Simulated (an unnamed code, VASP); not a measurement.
# AlAs in two plane-wave programs

Aim: how closely do two programs agree when they are given the same cell, functional and k mesh? The cell is taken from a series of runs on this material, whose earlier steps may have relaxed, scaled, displaced or heated it; both programs get it as it stands.

Main program and level: unnamed code; plane waves, with VASP 6.6.1 beside it; PBE.

## Step 1: Set-up

It takes space group I-4m2 (No. 119, tetragonal). Conventional cell: a = 4.091 Å, b = 4.091 Å, c = 5.674 Å, α = 90.00°, β = 90.00°, γ = 90.00°. Nearest to Al lie 4 As at 2.49 Å. Nearest to As lie 4 Al at 2.49 Å. Farther neighbours are not listed.

Structure file:

```
Al As
1.0
     0.00000    2.89266    2.83704
     2.89266    0.00000    2.83704
     2.89266    2.89266    0.00000
Al As
1 1
Direct
  0.00000 0.00000 0.00000
  0.75000 0.75000 0.75000
```

## Step 2: VASP: zone-centre phonons, PBE

Second derivatives magnify differences that forces hide, and they need a tight electronic threshold.

Lines of VASP's logs that name or quote its potential files are left out.

Contents of INCAR:

```
SYSTEM = AlAs
PREC = Accurate
ENCUT = 500
EDIFF = 1E-08
NELM = 120
ISMEAR = 0
SIGMA = 0.01
LREAL = .FALSE.
ALGO = Normal
GGA = PE
NBANDS = 10
LORBIT = 11
LWAVE = .FALSE.
LCHARG = .FALSE.
ISIF = 2
IBRION = 8
LEPSILON = .TRUE.
LASPH = .TRUE.
GGA_COMPAT = .FALSE.
EFERMI = MIDGAP
KPAR = 2
```

Contents of POSCAR:

```
AlAs
1.0
    0.0000000000      2.8926594736      2.8370354831
    2.8926594736      0.0000000000      2.8370354831
    2.8926594736      2.8926594736      0.0000000000
Al As
1 1
Direct
    0.0000000000      0.0000000000      0.0000000000
    0.7500000000      0.7500000000      0.7500000000
```

Contents of KPOINTS:

```
Automatic mesh
0
Gamma
12 12 12
0 0 0
```

PAW data sets: Al and As (PBE family, release 64).

Launch:

```console
$ mpirun -np 2 vasp_std
```

Numbers of over 12 decimals in the logs are rounded to 6 here.

What it wrote:

```text
[banner, memory and clock lines left out]
running    2 mpi-ranks, on    1 nodes
 distrk:  each k-point on    1 cores,    2 groups
 distr:  one band on    1 cores,    1 groups

 POSCAR found type information on POSCAR AlAs
 POSCAR found :  2 types and       2 ions
 LDA part: xc-table for (Slater+PW92), standard interpolation
 POSCAR, INCAR and KPOINTS ok, starting setup
 FFT: planning ... GRIDC
 FFT: planning ... GRID_SOFT
 FFT: planning ... GRID
 WAVECAR not read
 entering main loop
       N       E                     dE             d eps       ncg     rms          rms(c)
DAV:   1     0.142580253023E+02    0.14258E+02   -0.29586E+03  3260   0.579E+02
DAV:   2    -0.862600069644E+01   -0.22884E+02   -0.22022E+02  4116   0.883E+01
DAV:   3    -0.959196805338E+01   -0.96597E+00   -0.96459E+00  4058   0.192E+01
DAV:   4    -0.959922119227E+01   -0.72531E-02   -0.72526E-02  3866   0.195E+00
DAV:   5    -0.959934454024E+01   -0.12335E-03   -0.12335E-03  3928   0.245E-01    0.309E+00
DAV:   6    -0.941550257844E+01    0.18384E+00   -0.36203E-01  3502   0.230E+00    0.178E+00
DAV:   7    -0.938622348853E+01    0.29279E-01   -0.16274E-01  3794   0.169E+00    0.668E-01
DAV:   8    -0.938681432661E+01   -0.59084E-03   -0.11302E-02  3492   0.527E-01    0.111E-01
DAV:   9    -0.938693423092E+01   -0.11990E-03   -0.42074E-04  3856   0.125E-01    0.648E-02
DAV:  10    -0.938708222360E+01   -0.14799E-03   -0.22212E-04  3608   0.850E-02    0.955E-03
DAV:  11    -0.938708386139E+01   -0.16378E-05   -0.25794E-05  4024   0.212E-02    0.662E-03
DAV:  12    -0.938708386420E+01   -0.28061E-08   -0.16531E-06  3614   0.739E-03    0.280E-03
DAV:  13    -0.938708401582E+01   -0.15162E-06   -0.63533E-07  3668   0.368E-03    0.141E-03
DAV:  14    -0.938708400271E+01    0.13102E-07   -0.28599E-08  3720   0.915E-04    0.553E-04
DAV:  15    -0.938708400979E+01   -0.70798E-08   -0.42003E-09  1842   0.311E-04
   1 F= -.93870840E+01 E0= -.93870840E+01  d E =0.000000E+00
 Linear response reoptimize wavefunctions to high precision
DAV:   1    -0.938708401343E+01   -0.36337E-08   -0.60534E-10  2524   0.146E-04
DAV:   2    -0.938708401345E+01   -0.23761E-10   -0.56172E-11  1788   0.497E-05
 Linear response G [H, r] |phi>, progress :
  Direction:   1
       N       E                     dE             d eps       ncg     rms
RMM:   1    -0.419136191215E+02   -0.41914E+02    0.54418E+01  8414   0.444E+01
RMM:   2    -0.340975403550E+02    0.78161E+01   -0.35080E+00  5349   0.113E+01
RMM:   3    -0.341060740457E+02   -0.85337E-02   -0.70462E-02  5447   0.161E+00
RMM:   4    -0.341065893368E+02   -0.51529E-03   -0.38472E-03  5775   0.277E-01
RMM:   5    -0.341063783356E+02    0.21100E-03    0.67459E-06  5717   0.575E-02
RMM:   6    -0.341063804587E+02   -0.21231E-05    0.65361E-05  5968   0.135E-02
RMM:   7    -0.341063787659E+02    0.16928E-05    0.88434E-05  5948   0.335E-03
RMM:   8    -0.341063784633E+02    0.30262E-06    0.98831E-05  6255   0.940E-04
RMM:   9    -0.341063772287E+02    0.12346E-05    0.13472E-04  5897   0.331E-04
RMM:  10    -0.341063732737E+02    0.39550E-05    0.27426E-04  4703   0.172E-04
RMM:  11    -0.341063836484E+02   -0.10375E-04    0.10006E-04  3515   0.138E-04
RMM:  12    -0.341063866962E+02   -0.30477E-05    0.27649E-05  2946   0.134E-04
RMM:  13    -0.341063870015E+02   -0.30534E-06    0.21570E-05  2378   0.133E-04
RMM:  14    -0.341063880180E+02   -0.10165E-05    0.11161E-05  2118   0.132E-04
 Linear response G [H, r] |phi>, progress :
  Direction:   2
       N       E                     dE             d eps       ncg     rms
RMM:   1    -0.359150454307E+02   -0.35915E+02    0.83577E+01  8233   0.426E+01
RMM:   2    -0.302956626247E+02    0.56194E+01   -0.29362E+00  5338   0.104E+01
RMM:   3    -0.303057507811E+02   -0.10088E-01   -0.61692E-02  5470   0.149E+00
RMM:   4    -0.303062242787E+02   -0.47350E-03   -0.36963E-03  5793   0.259E-01
RMM:   5    -0.303060266435E+02    0.19764E-03   -0.12584E-04  5779   0.540E-02
RMM:   6    -0.303060292137E+02   -0.25702E-05   -0.78352E-05  6035   0.127E-02
RMM:   7    -0.303060267229E+02    0.24908E-05   -0.54575E-05  6002   0.318E-03
RMM:   8    -0.303060272558E+02   -0.53286E-06   -0.77680E-05  6275   0.901E-04
RMM:   9    -0.303060271461E+02    0.10962E-06   -0.42956E-05  5830   0.314E-04
RMM:  10    -0.303060283712E+02   -0.12250E-05   -0.58075E-05  4578   0.165E-04
RMM:  11    -0.303060182752E+02    0.10096E-04    0.48153E-05  3530   0.133E-04
RMM:  12    -0.303060176578E+02    0.61736E-06    0.51208E-05  2905   0.128E-04
RMM:  13    -0.303060176054E+02    0.52476E-07    0.50501E-05  2298   0.127E-04
RMM:  14    -0.303060189410E+02   -0.13357E-05    0.37062E-05  2124   0.127E-04
 Linear response G [H, r] |phi>, progress :
  Direction:   3
       N       E                     dE             d eps       ncg     rms
RMM:   1    -0.385118687740E+02   -0.38512E+02    0.74332E+01  8165   0.435E+01
RMM:   2    -0.321953066621E+02    0.63166E+01   -0.31481E+00  5319   0.108E+01
[...]
RMM:   5    -0.119799855876E+01   -0.77258E-07   -0.33874E-07  5524   0.319E-03
RMM:   6    -0.119799856119E+01   -0.24261E-08   -0.21180E-08  5581   0.727E-04
 change of polarisation eV/A/(eV/A) component  3 :     1.061    -0.547     2.396
 dielectric tensor                  component  3 :     4.043    -2.086    10.132
 Linear response to external field, progress :
[...]
RMM:   2    -0.119787649181E+01   -0.31444E-01   -0.13324E-02  9135   0.586E-01    0.149E+00
RMM:   3    -0.116157617968E+01    0.36300E-01   -0.32986E-02  9125   0.836E-01    0.853E-01
RMM:   4    -0.122353366981E+01   -0.61957E-01   -0.38002E-02  9144   0.959E-01    0.170E-01
RMM:   5    -0.124866734718E+01   -0.25134E-01   -0.14939E-03  9176   0.241E-01    0.265E-02
RMM:   6    -0.124948588612E+01   -0.81854E-03   -0.54396E-05  9581   0.383E-02    0.159E-02
RMM:   7    -0.125082306569E+01   -0.13372E-02   -0.27421E-05  9124   0.304E-02    0.193E-03
RMM:   8    -0.125085439337E+01   -0.31328E-04   -0.10991E-06  9909   0.388E-03    0.605E-04
RMM:   9    -0.125085282930E+01    0.15641E-05   -0.26026E-07  9463   0.186E-03    0.126E-04
RMM:  10    -0.125085507027E+01   -0.22410E-05   -0.31206E-07  9992   0.364E-04    0.645E-05
RMM:  11    -0.125085306099E+01    0.20093E-05   -0.12286E-07  8744   0.107E-04    0.134E-05
RMM:  12    -0.125085325893E+01   -0.19794E-06    0.44730E-08  5418   0.330E-05    0.600E-06
 change of polarisation eV/A/(eV/A) component  3 :     0.824     0.186     2.256
 dielectric tensor                  component  3 :     3.141     0.708     9.598
 Linear response DOF=           4
 Linear response progress:
  Degree of freedom:   1/  4
       N       E                     dE             d eps       ncg     rms          rms(c)
RMM:   1    -0.712268260682E-02   -0.71227E-02    0.12028E-03 23543   0.542E-01
RMM:   2    -0.594119170622E-02    0.11815E-02   -0.53760E-04 14747   0.141E-01    0.451E-02
RMM:   3    -0.587044211035E-02    0.70750E-04   -0.24790E-05 15660   0.313E-02    0.286E-02
RMM:   4    -0.580520375041E-02    0.65238E-04   -0.17755E-05 14930   0.305E-02    0.207E-03
RMM:   5    -0.579533964549E-02    0.98641E-05   -0.72752E-07 16175   0.384E-03    0.102E-03
RMM:   6    -0.578977445127E-02    0.55652E-05   -0.13655E-07 15800   0.168E-03    0.358E-04
RMM:   7    -0.578918986044E-02    0.58459E-06   -0.27878E-08 16150   0.528E-04    0.108E-04
RMM:   8    -0.578911540278E-02    0.74458E-07   -0.69405E-09 16368   0.161E-04    0.288E-05
RMM:   9    -0.578910217348E-02    0.13229E-07   -0.41540E-09 16565   0.477E-05    0.665E-06
RMM:  10    -0.578908909648E-02    0.13077E-07   -0.17691E-08 16876   0.143E-05    0.160E-06
RMM:  11    -0.578909250002E-02   -0.34035E-08   -0.12296E-08 17720   0.506E-06    0.955E-07
 first order change of Fermi-energy   0.79211E-05
 force on displaced ion       1 direction 1 :  -8.582   0.000  -0.000
 Born effective charge ion    1 direction 1 :   2.183   0.000   0.000
 Linear response progress:
  Degree of freedom:   2/  4
       N       E                     dE             d eps       ncg     rms          rms(c)
RMM:   1    -0.692530346961E-02   -0.69253E-02    0.13849E-03 13400   0.533E-01
RMM:   2    -0.587041816275E-02    0.10549E-02   -0.49878E-04  8653   0.139E-01    0.446E-02
RMM:   3    -0.579384437469E-02    0.76574E-04   -0.17782E-05  9148   0.313E-02    0.284E-02
RMM:   4    -0.571759429476E-02    0.76250E-04   -0.16683E-05  8778   0.312E-02    0.196E-03
RMM:   5    -0.570846314081E-02    0.91312E-05   -0.36499E-07  9425   0.369E-03    0.104E-03
RMM:   6    -0.570285248216E-02    0.56107E-05   -0.84585E-08  9219   0.169E-03    0.352E-04
RMM:   7    -0.570232327455E-02    0.52921E-06   -0.61574E-09  9425   0.514E-04    0.113E-04
RMM:   8    -0.570229877407E-02    0.24500E-07   -0.99306E-10  9395   0.183E-04    0.190E-05
RMM:   9    -0.570227820312E-02    0.20571E-07   -0.57949E-10  9870   0.396E-05    0.778E-06
RMM:  10    -0.570227508701E-02    0.31161E-08   -0.12281E-09  9740   0.133E-05    0.952E-07
 first order change of Fermi-energy   0.13649E-03
 force on displaced ion       1 direction 3 :   0.000   0.000  -8.507
 Born effective charge ion    1 direction 3 :   0.000   0.000   2.093
 Linear response progress:
  Degree of freedom:   3/  4
       N       E                     dE             d eps       ncg     rms          rms(c)
RMM:   1    -0.447567433622E-01   -0.44757E-01    0.87936E-02 22069   0.117E+00
RMM:   2    -0.448247542546E-01   -0.68011E-04   -0.85795E-04 15206   0.195E-01    0.834E-02
RMM:   3    -0.450202084027E-01   -0.19545E-03   -0.57494E-05 15714   0.406E-02    0.485E-02
RMM:   4    -0.454628494632E-01   -0.44264E-03   -0.50272E-05 15463   0.381E-02    0.605E-03
RMM:   5    -0.454590683204E-01    0.37811E-05   -0.15861E-06 16237   0.757E-03    0.219E-03
RMM:   6    -0.454518053797E-01    0.72629E-05   -0.15326E-08 16757   0.109E-03    0.127E-03
RMM:   7    -0.454481366810E-01    0.36687E-05   -0.11302E-08 15998   0.905E-04    0.823E-05
RMM:   8    -0.454482848780E-01   -0.14820E-06    0.13128E-08 16789   0.177E-04    0.608E-05
RMM:   9    -0.454484821302E-01   -0.19725E-06    0.15834E-08 16500   0.774E-05    0.915E-06
RMM:  10    -0.454485048385E-01   -0.22708E-07    0.17488E-08 17606   0.147E-05    0.528E-06
RMM:  11    -0.454485148253E-01   -0.99867E-08    0.11926E-08 16851   0.832E-06    0.858E-07
 first order change of Fermi-energy   0.36573E-04
 force on displaced ion       2 direction 1 :  -8.576  -0.000  -0.000
 Born effective charge ion    2 direction 1 :  -2.189   0.000   0.000
 Linear response progress:
  Degree of freedom:   4/  4
       N       E                     dE             d eps       ncg     rms          rms(c)
RMM:   1    -0.446548837733E-01   -0.44655E-01    0.85880E-02 12749   0.116E+00
RMM:   2    -0.447295761644E-01   -0.74692E-04   -0.83288E-04  8910   0.191E-01    0.816E-02
RMM:   3    -0.449172850763E-01   -0.18771E-03   -0.52053E-05  9217   0.394E-02    0.476E-02
RMM:   4    -0.453468555584E-01   -0.42957E-03   -0.45875E-05  9054   0.371E-02    0.583E-03
RMM:   5    -0.453426625341E-01    0.41930E-05   -0.14039E-06  9460   0.716E-03    0.211E-03
RMM:   6    -0.453356105522E-01    0.70520E-05   -0.28181E-08  9755   0.105E-03    0.121E-03
RMM:   7    -0.453320434873E-01    0.35671E-05   -0.20212E-08  9290   0.906E-04    0.743E-05
RMM:   8    -0.453321717453E-01   -0.12826E-06   -0.16071E-09  9784   0.176E-04    0.628E-05
RMM:   9    -0.453323615550E-01   -0.18981E-06   -0.77623E-10  9590   0.743E-05    0.990E-06
RMM:  10    -0.453323971709E-01   -0.35616E-07    0.15265E-10 10263   0.151E-05    0.490E-06
RMM:  11    -0.453324051267E-01   -0.79558E-08    0.27720E-09  9878   0.774E-06    0.670E-07
 first order change of Fermi-energy   0.48809E-03
 force on displaced ion       2 direction 3 :   0.000   0.000  -8.502
 Born effective charge ion    2 direction 3 :   0.000   0.000  -2.101
 Born effective charges drift removed
 Linear response finished
```

Parts of OUTCAR (step 2):

```text
ion  position               nearest neighbor table
   1  0.000  0.000  0.000-   2 2.49   2 2.49   2 2.49   2 2.49
   2  0.750  0.750  0.750-   1 2.49   1 2.49   1 2.49   1 2.49

  LATTYP: Found a body centered tetragonal cell.
 ALAT       =     4.0908382589
 C/A-ratio  =     1.3870191406

 Subroutine GETGRP returns: Found  8 space group operations
 (whereof  8 operations were pure point group operations)

The static configuration has the point symmetry D_2d.

 Found    163 irreducible k-points:

   k-points           NKPTS =    163   k-points in BZ     NKDIM =    163   number of bands    NBANDS=     10

   dimension x,y,z NGX =    30 NGY =   30 NGZ =   30
   dimension x,y,z NGXF=    60 NGYF=   60 NGZF=   60

   ENCUT  =  500.0 eV  36.75 Ry    6.06 a.u.   7.39  7.39  7.46*2*pi/ulx,y,z

   NELECT =       8.0000    total number of electrons

 k-points in reciprocal lattice and weights: Automatic mesh
   0.00000000  0.00000000  0.00000000       0.001
   0.08333333  0.00000000  0.00000000       0.005
   0.16666667  0.00000000  0.00000000       0.005
   0.25000000 -0.00000000  0.00000000       0.005
   0.33333333 -0.00000000  0.00000000       0.005
   0.41666667  0.00000000  0.00000000       0.005
   0.50000000 -0.00000000  0.00000000       0.002
   0.08333333  0.08333333  0.00000000       0.001
   0.16666667  0.08333333  0.00000000       0.005
[...]
-0.33333333  0.16666667  0.50000000       0.002
  -0.25000000  0.25000000  0.50000000       0.001

 average (electrostatic) potential at core
       1 -76.6353       2 -49.9725

  Total       -0.2587925     -0.2587925      0.0447678      0.0000000      0.0000000      0.0000000
  in kB       -8.7331895     -8.7331895      1.5107296      0.0000000      0.0000000      0.0000000
  external PRESSURE =      -5.3185498 kB  Pullay stress =       0.0000000 kB

  energy-cutoff  :      500.00
  volume of cell :       47.48
      direct lattice vectors                 reciprocal lattice vectors
     0.000000000  2.892659474  2.837035483    -0.172851317  0.172851317  0.176240305
     2.892659474  0.000000000  2.837035483     0.172851317 -0.172851317  0.176240305
     2.892659474  2.892659474  0.000000000     0.172851317  0.172851317 -0.176240305

 POSITION                                       TOTAL-FORCE (eV/Angst)
 -----------------------------------------------------------------------------------
      0.00000      0.00000      0.00000        -0.000000     -0.000000      0.000000
      4.33899      4.33899      4.25555         0.000000      0.000000      0.000000
 -----------------------------------------------------------------------------------
    total drift:                                0.000000      0.000000     -0.000000

 MACROSCOPIC STATIC DIELECTRIC TENSOR (including local field effects in DFT)
 ------------------------------------------------------
           9.696028    -0.000000     0.000000
           0.000000     9.696028    -0.000000
           0.000000     0.000000     9.597743
 ------------------------------------------------------

 PIEZOELECTRIC TENSOR (including local field effects)  for field in x, y, z        (C/m^2)
          XX          YY          ZZ          XY          YZ          ZX
  --------------------------------------------------------------------------------
  x    -0.00000     0.00000     0.00000     0.00000     0.66925     0.00000
  y     0.00000    -0.00000    -0.00000     0.00000     0.00000     0.66925
  z     0.00000     0.00000     0.00000     0.68278     0.00000     0.00000

 BORN EFFECTIVE CHARGES (including local field effects) (in |e|, cummulative output)
 ---------------------------------------------------------------------------------
 ion    1
    1     2.18728     0.00000     0.00000
    2     0.00000     2.18728    -0.00000
    3     0.00000     0.00000     2.09698
 ion    2
    1    -2.18728     0.00000     0.00000
    2     0.00000    -2.18728     0.00000
    3     0.00000     0.00000    -2.09698

 Eigenvectors and eigenvalues of the dynamical matrix
 ----------------------------------------------------

   1 f  =   10.281469 THz    64.600376 2PiTHz  342.952896 cm-1    42.520721 meV
             X         Y         Z           dx          dy          dz
      0.000000  0.000000  0.000000    -0.857529   -0.000000    0.000000
      4.338989  4.338989  4.255553     0.514435    0.000000    0.000000

   2 f  =   10.281469 THz    64.600376 2PiTHz  342.952896 cm-1    42.520721 meV
             X         Y         Z           dx          dy          dz
      0.000000  0.000000  0.000000    -0.000000    0.857529    0.000000
      4.338989  4.338989  4.255553    -0.000000   -0.514435    0.000000

   3 f  =   10.236714 THz    64.319170 2PiTHz  341.460018 cm-1    42.335628 meV
             X         Y         Z           dx          dy          dz
      0.000000  0.000000  0.000000     0.000000    0.000000    0.857512
      4.338989  4.338989  4.255553     0.000000    0.000000   -0.514464

   4 f/i=    0.001145 THz     0.007194 2PiTHz    0.038191 cm-1     0.004735 meV
             X         Y         Z           dx          dy          dz
      0.000000  0.000000  0.000000     0.000000    0.000000   -0.514464
      4.338989  4.338989  4.255553     0.000000    0.000000   -0.857512

   5 f/i=    0.001490 THz     0.009361 2PiTHz    0.049697 cm-1     0.006162 meV
             X         Y         Z           dx          dy          dz
      0.000000  0.000000  0.000000     0.186952   -0.479263    0.000000
      4.338989  4.338989  4.255553     0.311636   -0.798899    0.000000

   6 f/i=    0.001490 THz     0.009361 2PiTHz    0.049697 cm-1     0.006162 meV
             X         Y         Z           dx          dy          dz
      0.000000  0.000000  0.000000    -0.479263   -0.186952    0.000000
      4.338989  4.338989  4.255553    -0.798899   -0.311636    0.000000

 MACROSCOPIC STATIC DIELECTRIC TENSOR IONIC CONTRIBUTION
 ------------------------------------------------------
           2.125504    -0.000000     0.000000
          -0.000000     2.125504    -0.000000
           0.000000    -0.000000     1.970676
 ------------------------------------------------------

 ELASTIC MODULI CONTR FROM IONIC RELAXATION (kBar)
 Direction    XX          YY          ZZ          XY          YZ          ZX
 --------------------------------------------------------------------------------
 XX           0.0000      0.0000      0.0000      0.0000      0.0000      0.0000
 YY           0.0000      0.0000      0.0000      0.0000      0.0000      0.0000
 ZZ           0.0000      0.0000      0.0000      0.0000      0.0000      0.0000
 XY           0.0000      0.0000      0.0000   -177.1625      0.0000      0.0000
 YZ           0.0000      0.0000      0.0000      0.0000   -173.7608      0.0000
 ZX           0.0000      0.0000      0.0000      0.0000      0.0000   -162.1942
 --------------------------------------------------------------------------------

 PIEZOELECTRIC TENSOR IONIC CONTR  for field in x, y, z        (C/m^2)
          XX          YY          ZZ          XY          YZ          ZX
  --------------------------------------------------------------------------------
  x     0.00000     0.00000     0.00000     0.00000    -0.57185     0.00000
  y     0.00000     0.00000     0.00000     0.00000     0.00000    -0.55249
  z     0.00000     0.00000     0.00000    -0.55599     0.00000     0.00000
```

The dielectric response converges more slowly with the mesh than energies do, so tensor and charges may still move on a finer one.

[end of part 1 of 2]

[Lines on the potential files, build, host, timing and source positions are cut from VASP's logs without a mark.]

[Logs are printed without paths, hosts, clocks, repeated set-up lines and the standing remarks that a program may print on its own settings, such as how far it seeks lower states.]

[Hosts, paths, dates, database ids (printed as entryN), source tags and the programs' standing remarks are cut or masked in the printed files.]

[VASP runs that did not converge can be left out without a line of their own.]
